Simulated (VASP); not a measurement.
# Ca3SbP (Pm-3m) in VASP: a series of runs, part 2 of 2

VASP 6.6.1. The steps go on from the part before.

### Step 4. Single point, PBEsol

This run uses another cell than the first one, of 31.50 Å³/atom, 1.063 times its volume.

File INCAR:

```
ALGO = Normal ; EDIFF = 1E-6
ENCUT = 520 ; GGA = PS
ISIF = 2 ; ISMEAR = 0
LASPH = True ; LCHARG = True
LELF = True ; LREAL = False
LVHAR = True ; LWAVE = False
NBANDS = 28 ; NELM = 80
PREC = Accurate ; SIGMA = 0.01
```

File KPOINTS:

```
k-points
0
Gamma
  3 3 3
```

File POSCAR:

```
Ca3SbP
1.0
    5.4003257744      0.0000000000      0.0000000000
    0.0000000000      5.4003257744      0.0000000000
    0.0000000000      0.0000000000      5.4003257744
Ca Sb P
3 1 1
Direct
    0.0000000000      0.5000000000      0.5000000000
    0.5000000000      0.0000000000      0.5000000000
    0.5000000000      0.5000000000      0.0000000000
    0.0000000000      0.0000000000      0.0000000000
    0.5000000000      0.5000000000      0.5000000000
```

Potentials or basis: VASP PAW PBE potentials, release 64 (Ca_sv, Sb, P).

Started as:

```console
$ cat potpaw_PBE.64/Ca_sv/POTCAR potpaw_PBE.64/Sb/POTCAR potpaw_PBE.64/P/POTCAR > POTCAR
$ mpirun -np 1 vasp_std > vasp.out
```

OUTCAR:

```text
EDIFF = 1E-6
   ENCUT = 520
   GGA = PS
   ISIF = 2
   ISMEAR = 0
   LASPH = True
   LREAL = False
   NELM = 80
   PREC = Accurate

 ion  position               nearest neighbor table
   1  0.000  0.500  0.500-   5 2.70   5 2.70
   2  0.500  0.000  0.500-   5 2.70   5 2.70
   3  0.500  0.500  0.000-   5 2.70   5 2.70
   4  0.000  0.000  0.000-
   5  0.500  0.500  0.500-   1 2.70   2 2.70   3 2.70   3 2.70   2 2.70   1 2.70

  LATTYP: Found a simple cubic cell.
 ALAT       =     5.4003257744

  Lattice vectors:

 A1 = (   5.4003257744,   0.0000000000,   0.0000000000)
 A2 = (   0.0000000000,   5.4003257744,   0.0000000000)
 A3 = (   0.0000000000,   0.0000000000,   5.4003257744)

Analysis of symmetry for initial positions (statically):
=====================================================================
 Subroutine PRICEL returns:
 Original cell was already a primitive cell.

 Routine SETGRP: Setting up the symmetry group for a
 simple cubic supercell.

[... 148 lines left out ...]

  energy without entropy =      -21.58001969  energy(sigma->0) =      -21.58001969

 E-fermi :   3.3650     XC(G=0):  -8.6474

 val. band max:        3.2699044009   @ k =   0.0000   0.0000   0.0000
 cond. band min:       3.8194085834   @ k =   0.0000   0.0000   0.0000
 fundamental gap:      0.5495041826
 Fermi energy:         3.3649650562

 k-point     1 :       0.0000    0.0000    0.0000
  band No.  band energies     occupation
      1     -37.7545      2.00000
      2     -37.7327      2.00000
      3     -37.7327      2.00000
      4     -18.9292      2.00000
      5     -18.9292      2.00000
      6     -18.9292      2.00000
[... 113 lines left out ...]
     27       6.4685      0.00000
     28       6.8154      0.00000

------------------------ aborting loop because EDIFF is reached ----------------------------------------

  FORCE on cell =-STRESS in cart. coord.  units (eV):
  Direction    XX          YY          ZZ          XY          YZ          ZX
  --------------------------------------------------------------------------------------
  -------------------------------------------------------------------------------------
  Total       -1.5285589     -1.5285589     -1.5285589     -0.0000000      0.0000000      0.0000000
  in kB      -15.5500889    -15.5500889    -15.5500889     -0.0000000      0.0000000      0.0000000
  external PRESSURE =     -15.5500889 kB  Pullay stress =       0.0000000 kB

 VOLUME and BASIS-vectors are now :
 -----------------------------------------------------------------------------
  energy-cutoff  :      520.00
  volume of cell :      157.49
      direct lattice vectors                 reciprocal lattice vectors
     5.400325774  0.000000000  0.000000000     0.185174014  0.000000000  0.000000000
     0.000000000  5.400325774  0.000000000     0.000000000  0.185174014  0.000000000
     0.000000000  0.000000000  5.400325774     0.000000000  0.000000000  0.185174014

 POSITION                                       TOTAL-FORCE (eV/Angst)
 -----------------------------------------------------------------------------------
      0.00000      2.70016      2.70016         0.000000      0.000000      0.000000
      2.70016      0.00000      2.70016         0.000000      0.000000      0.000000
      2.70016      2.70016      0.00000         0.000000      0.000000      0.000000
      0.00000      0.00000      0.00000         0.000000      0.000000      0.000000
      2.70016      2.70016      2.70016         0.000000      0.000000      0.000000
 -----------------------------------------------------------------------------------
    total drift:                               -0.000000     -0.000000     -0.000000

  FREE ENERGIE OF THE ION-ELECTRON SYSTEM (eV)
  ---------------------------------------------------
  free  energy   TOTEN  =       -21.5800196870 eV

  energy  without entropy=      -21.5800196870  energy(sigma->0) =      -21.58001969
```

stdout:

```text
POSCAR found type information on POSCAR CaSbP
 POSCAR found :  3 types and       5 ions
 scaLAPACK will be used
 -----------------------------------------------------------------------------
|                                                                             |
|                                                                             |
|     You enforced a specific xc type in the INCAR file but a different       |
|     I HOPE YOU KNOW WHAT YOU ARE DOING!                                     |
|                                                                             |
 -----------------------------------------------------------------------------

 LDA part: xc-table for (Slater+PW92), standard interpolation
 POSCAR, INCAR and KPOINTS ok, starting setup
 FFT: planning ... GRIDC
 FFT: planning ... GRID_SOFT
 FFT: planning ... GRID
 WAVECAR not read
 entering main loop
```

Wall time 15 s (1 thread of Intel Xeon 6975P-C (Granite Rapids), shared host); peak memory 0.24 GiB.

What came out:

```
Free energy            : -21.5800 eV
Pressure               : -1.6 GPa
Band gap on the k mesh : 0.55 eV, direct
```

Caveat: the PAW data sets were made with another functional, which shifts forces and pressure a little; spin-orbit coupling is left out, which moves the levels of the heavy elements.

### Step 5. The runs side by side

```csv
cell,gap on the mesh (eV),pressure (GPa)
"a = 5.291 Å, 5 atoms",0.54,0.9
"a = 5.346 Å, 5 atoms",0.58,-0.4
"a = 5.400 Å, 5 atoms",0.55,-1.6
```

Alike in all rows: task single point; level PBEsol; potentials or basis VASP PAW PBE potentials, release 64 (Ca_sv, Sb, P); no spin polarisation; k mesh 3 × 3 × 3; cutoff (eV) 520; smearing gaussian 0.01 eV.

Caveats: the PAW data sets were made with another functional, which shifts forces and pressure a little; spin-orbit coupling is left out, which moves the levels of the heavy elements.

Total energies depend on the potentials used, so only differences within one code and one set of settings carry meaning.
